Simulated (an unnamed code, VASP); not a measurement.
# ZnS (F-43m): VASP beside the unnamed code

One calculation is typed for both programs; each brings its own data sets. How far apart do they land? The cell is taken from a series of runs on this material, whose earlier steps may have relaxed, scaled, displaced or heated it; both programs get it as it stands.

Method: plane waves, with VASP 6.6.1 beside it; HSE06 form with 40 % exact exchange, in the unnamed code.

In doubt: a hybrid run on one k-point (step 3), which bears on gaps, levels and energies.

### Step 1. The starting structure

It takes space group F-43m (No. 216, cubic). Conventional cell: a = 5.356 Å, b = 5.356 Å, c = 5.356 Å, α = 90.00°, β = 90.00°, γ = 90.00°. Nearest to Zn lie 4 S at 2.32 Å. S has 4 Zn at 2.32 Å nearest. Farther neighbours and most contacts between anions are not listed. That group holds within 0.01 Å; judged at 0.001 Å it is Cm (No. 8).

Structure file:

```xyz
18
Lattice="0.0000 8.0345 8.0345 8.0345 0.0000 8.0345 2.6782 2.6782 0.0000" Properties=species:S:1:pos:R:3 pbc="T T T"
Zn    8.0353    8.0353   16.0671
Zn    2.6790    8.0353   10.7108
Zn    5.3571    8.0353   13.3889
Zn    8.0353    2.6790   10.7108
Zn    2.6790    2.6790    5.3544
Zn    5.3571    2.6790    8.0325
Zn    8.0353    5.3571   13.3889
Zn    2.6790    5.3571    8.0325
Zn    5.3571    5.3571   10.7107
S     4.0165    4.0165    4.0192
S     6.6947    4.0165    6.6974
S     9.3728    4.0165    9.3756
S     4.0165    6.6947    6.6974
S     6.6947    6.6947    9.3757
S     9.3728    6.6947   12.0538
S     4.0165    9.3728    9.3756
S     6.6947    9.3728   12.0538
S     9.3728    9.3728   14.7320
```

### Step 2. VASP: single point, HSE06 form with 40 % exact exchange

A single point takes one fixed geometry, so differences don't come from the geometry; what else differs is listed under the comparison.

Lines of VASP's logs that name or quote its potential files are left out.

The run reads the wave functions of an earlier VASP run, which isn't shown here.

File INCAR:

```
SYSTEM = ZnS
PREC = Accurate
ENCUT = 400
EDIFF = 1E-06
NELM = 100
ISMEAR = 0
SIGMA = 0.01
LREAL = .FALSE.
ALGO = Normal
LHFCALC = .TRUE.
AEXX = 0.4
GGA = PE
HFSCREEN = 0.208
LASPH = .TRUE.
NBANDS = 100
PRECFOCK = Fast
LORBIT = 11
LWAVE = .FALSE.
LCHARG = .FALSE.
ISIF = 2
```

File POSCAR:

```
ZnS
1.0
    0.0000000000      8.0345332200      8.0345332200
    8.0345332200      0.0000000000      8.0345332200
    2.6781777400      2.6781777400      0.0000000000
Zn S
9 9
Direct
    0.9998800000      0.9998800000      0.0006600000
    0.9998800000      0.3332100000      0.0006600000
    0.9998800000      0.6665400000      0.0006600000
    0.3332100000      0.9998800000      0.0006600000
    0.3332100000      0.3332100000      0.0006600000
    0.3332100000      0.6665400000      0.0006600000
    0.6665400000      0.9998800000      0.0006600000
    0.6665400000      0.3332100000      0.0006600000
    0.6665400000      0.6665400000      0.0006600000
    0.2501200000      0.2501200000      0.7493400000
    0.2501200000      0.5834600000      0.7493400000
    0.2501200000      0.9167900000      0.7493400000
    0.5834600000      0.2501200000      0.7493400000
    0.5834600000      0.5834600000      0.7493400000
    0.5834600000      0.9167900000      0.7493400000
    0.9167900000      0.2501200000      0.7493400000
    0.9167900000      0.5834600000      0.7493400000
    0.9167900000      0.9167900000      0.7493400000
```

File KPOINTS:

```
Automatic mesh
0
Gamma
1 1 1
0 0 0
```

Potentials, in the order of the species: Zn and S (PBE family, release 64).

Command:

```
export OMP_NUM_THREADS=3
mpirun -np 1 vasp_gam
```

Numbers of over 12 decimals in the logs are rounded to 6 here.

Log:

```text
[banner, memory and clock lines left out]
running    1 mpi-ranks, on    1 nodes
 distrk:  each k-point on    1 cores,    1 groups
 distr:  one band on    1 cores,    1 groups
 Offloading initialized ...    1 GPUs detected
 POSCAR found type information on POSCAR ZnS
 POSCAR found :  2 types and      18 ions
|                                                                             |
|               ----> ADVICE to this user running VASP <----                  |
|                                                                             |
|     You have a (more or less) 'large supercell' and for larger cells it     |
|     might be more efficient to use real-space projection operators.         |
|     Therefore, try LREAL= Auto in the INCAR file.                           |
|     Mind: For very accurate calculation, you might also keep the            |
|     reciprocal projection scheme (i.e. LREAL=.FALSE.).                      |
|                                                                             |

 LDA part: xc-table for (Slater+PW92), standard interpolation
 found WAVECAR, reading the header
 POSCAR, INCAR and KPOINTS ok, starting setup
 FFT: planning ... GRIDC
 FFT: planning ... GRID_SOFT
 FFT: planning ... GRID
 reading WAVECAR
 the WAVECAR file was read successfully
 initial charge from wavefunction
 entering main loop
       N       E                     dE             d eps       ncg     rms          rms(c)
DAV:   1    -0.666800112875E+02   -0.66680E+02   -0.16220E+01   252   0.570E+01    0.845E+00
DAV:   2    -0.666150337307E+02    0.64978E-01   -0.53892E+00   236   0.173E+01    0.471E+00
DAV:   3    -0.666176264030E+02   -0.25927E-02   -0.76708E-01   248   0.674E+00    0.306E+00
DAV:   4    -0.666358706587E+02   -0.18244E-01   -0.14381E-01   228   0.167E+00    0.162E+00
DAV:   5    -0.666337489315E+02    0.21217E-02   -0.39558E-03   260   0.483E-01    0.901E-01
DAV:   6    -0.666331103253E+02    0.63861E-03   -0.22641E-03   244   0.214E-01    0.490E-01
DAV:   7    -0.666329951579E+02    0.11517E-03   -0.55604E-04   228   0.895E-02    0.271E-01
DAV:   8    -0.666329279532E+02    0.67205E-04   -0.60234E-05   228   0.371E-02    0.141E-01
DAV:   9    -0.666328973475E+02    0.30606E-04   -0.18528E-05   220   0.189E-02    0.684E-02
DAV:  10    -0.666328848867E+02    0.12461E-04   -0.62456E-06   188   0.108E-02    0.346E-02
DAV:  11    -0.666328794971E+02    0.53896E-05   -0.17880E-06   132   0.690E-03    0.207E-02
DAV:  12    -0.666328768657E+02    0.26314E-05   -0.78830E-07   124   0.687E-03    0.140E-02
DAV:  13    -0.666328754988E+02    0.13669E-05   -0.39017E-07   124   0.530E-03    0.987E-03
DAV:  14    -0.666328747581E+02    0.74071E-06   -0.22802E-07   124   0.416E-03
   1 F= -.66632875E+02 E0= -.66632875E+02  d E =-.340092E-34
```

Hardware: 1 × NVIDIA H100 80GB HBM3 (shared with other runs) with 1 MPI rank × 3 threads of AMD EPYC 7R13 (Zen 3), shared host.

Parts of OUTCAR (step 2):

```text
ion  position               nearest neighbor table
   1  1.000  1.000  0.001-  18 2.32  18 2.32  16 2.32  12 2.32
   2  1.000  0.333  0.001-  16 2.32  16 2.32  10 2.32  17 2.32
   3  1.000  0.667  0.001-  17 2.32  17 2.32  11 2.32  18 2.32
   4  0.333  1.000  0.001-  12 2.32  12 2.32  10 2.32  15 2.32
   5  0.333  0.333  0.001-  10 2.32  10 2.32  11 2.32  13 2.32
   6  0.333  0.667  0.001-  11 2.32  11 2.32  12 2.32  14 2.32
   7  0.667  1.000  0.001-  15 2.32  15 2.32  13 2.32  18 2.32
   8  0.667  0.333  0.001-  13 2.32  13 2.32  16 2.32  14 2.32
   9  0.667  0.667  0.001-  14 2.32  14 2.32  15 2.32  17 2.32
  10  0.250  0.250  0.749-   5 2.32   5 2.32   2 2.32   4 2.32
  11  0.250  0.583  0.749-   6 2.32   6 2.32   3 2.32   5 2.32
  12  0.250  0.917  0.749-   4 2.32   4 2.32   1 2.32   6 2.32
  13  0.583  0.250  0.749-   8 2.32   8 2.32   7 2.32   5 2.32
  14  0.583  0.583  0.749-   9 2.32   9 2.32   6 2.32   8 2.32
  15  0.583  0.917  0.749-   7 2.32   7 2.32   4 2.32   9 2.32
  16  0.917  0.250  0.749-   2 2.32   2 2.32   1 2.32   8 2.32
  17  0.917  0.583  0.749-   3 2.32   3 2.32   2 2.32   9 2.32
  18  0.917  0.917  0.749-   1 2.32   1 2.32   7 2.32   3 2.32

  LATTYP: Found a body centered orthorhombic cell.
 ALAT       =     3.7875152824
 B/A-ratio  =     3.0000000000
 C/A-ratio  =     4.2426406871

 Subroutine GETGRP returns: Found  2 space group operations
 (whereof  2 operations were pure point group operations)

The static configuration has the point symmetry C_1h.

 Found      1 irreducible k-points:

   k-points           NKPTS =      1   k-points in BZ     NKDIM =      1   number of bands    NBANDS=    100

   dimension x,y,z NGX =    80 NGY =   80 NGZ =   28
   dimension x,y,z NGXF=   160 NGYF=  160 NGZF=   56

   ENCUT  =  400.0 eV  29.40 Ry    5.42 a.u.  18.53 18.53  6.18*2*pi/ulx,y,z

   NELECT =     162.0000    total number of electrons

 k-points in reciprocal lattice and weights: Automatic mesh
   0.00000000  0.00000000  0.00000000       1.000

  exchange ACFDT corr.  =         0.00000000  see jH, gK, PRB 81, 115126

 average (electrostatic) potential at core
       1 -24.0014       2 -24.0017       3 -24.0015       4 -24.0017       5 -24.0020
       6 -24.0018       7 -24.0015       8 -24.0018       9 -24.0017      10 -81.7946
      11 -81.7947      12 -81.7943      13 -81.7947      14 -81.7947      15 -81.7943
      16 -81.7943      17 -81.7943      18 -81.7940

 E-fermi :   1.6466

 k-point     1 :       0.0000    0.0000    0.0000
  band No.  band energies     occupation
    ...
     77       0.7322      2.00000
     78       0.7322      2.00000
     79       1.1449      2.00000
     80       1.4867      2.00000
     81       1.5604      2.00000
     82       5.6411      0.00000
     83       6.9286      0.00000
     84       6.9286      0.00000
     85       6.9894      0.00000
     86       6.9894      0.00000
    ...

  Total       30.4285554     30.4285554     24.0996595     20.1271925     -0.0852281     -0.0852191
  in kB      140.9941923    140.9941923    111.6685293     93.2616487     -0.3949142     -0.3948723
  external PRESSURE =     131.2189713 kB  Pullay stress =       0.0000000 kB

  energy-cutoff  :      400.00
  volume of cell :      345.77
      direct lattice vectors                 reciprocal lattice vectors
     0.000000000  8.034533220  8.034533220    -0.062231369  0.062231369  0.062231369
     8.034533220  0.000000000  8.034533220     0.062231369 -0.062231369  0.062231369
     2.678177740  2.678177740  0.000000000     0.186694106  0.186694106 -0.186694106

 POSITION                                       TOTAL-FORCE (eV/Angst)
 -----------------------------------------------------------------------------------
      8.03534      8.03534     16.06714        -0.009797     -0.009797      0.981422
      2.67895      8.03534     10.71076        -0.009797     -0.009807      0.981416
      5.35711      8.03534     13.38891        -0.009330     -0.011056      0.981916
      8.03534      2.67895     10.71076        -0.009807     -0.009797      0.981416
      2.67895      2.67895      5.35437        -0.010500     -0.010500      0.980462
      5.35711      2.67895      8.03252        -0.008381     -0.010712      0.982514
      8.03534      5.35711     13.38891        -0.011056     -0.009330      0.981916
      2.67895      5.35711      8.03252        -0.010712     -0.008381      0.982514
      5.35711      5.35711     10.71068        -0.009292     -0.009292      0.983854
      4.01646      4.01646      4.01919         0.010055      0.010055     -0.981181
      6.69469      4.01646      6.69743         0.009209      0.010370     -0.981936
      9.37285      4.01646      9.37558         0.009723      0.010353     -0.981524
      4.01646      6.69469      6.69743         0.010370      0.009209     -0.981936
      6.69469      6.69469      9.37566         0.009426      0.009426     -0.982854
      9.37285      6.69469     12.05381         0.009997      0.009456     -0.982349
      4.01646      9.37285      9.37558         0.010353      0.009723     -0.981524
      6.69469      9.37285     12.05381         0.009456      0.009997     -0.982349
      9.37285      9.37285     14.73196         0.010082      0.010082     -0.981778
 -----------------------------------------------------------------------------------
    total drift:                                0.001136      0.000987     -0.000840

  FREE ENERGIE OF THE ION-ELECTRON SYSTEM (eV)
  ---------------------------------------------------
  free  energy   TOTEN  =       -66.6328747581 eV

  energy  without entropy=      -66.6328747581  energy(sigma->0) =      -66.63287476

 total charge
# of ion       s       p       d       tot
------------------------------------------
    1        0.427   0.466   9.898  10.792
    2        0.427   0.466   9.898  10.792
    3        0.427   0.466   9.898  10.792
    4        0.427   0.466   9.898  10.792
    5        0.427   0.466   9.898  10.792
    6        0.427   0.466   9.898  10.792
    7        0.427   0.466   9.898  10.792
    8        0.427   0.466   9.898  10.792
    9        0.427   0.466   9.898  10.792
   10        1.252   2.639   0.000   3.891
   11        1.252   2.639   0.000   3.891
   12        1.252   2.639   0.000   3.891
   13        1.252   2.639   0.000   3.891
   14        1.252   2.639   0.000   3.891
   15        1.252   2.639   0.000   3.891
   16        1.252   2.639   0.000   3.891
   17        1.252   2.639   0.000   3.891
   18        1.252   2.639   0.000   3.891
--------------------------------------------------
tot         15.111  27.948  89.085 132.144
```

The k-mesh is coarse for exact exchange; levels may shift by about 0.1 eV on a finer one. The PAW data sets were made with PBE, which is usual practice but a small mismatch for other functionals.

(Continued in part 2 of 2.)

[Lines on the potential files, build, host, timing and source positions are cut from VASP's logs without a mark.]

[Logs are printed without paths, hosts, clocks, repeated set-up lines and the standing remarks that a program may print on its own settings, such as how far it seeks lower states.]

[Hosts, paths, dates, database ids (printed as entryN), source tags and the programs' standing remarks are cut or masked in the printed files.]

[VASP runs that did not converge can be left out without a line of their own.]
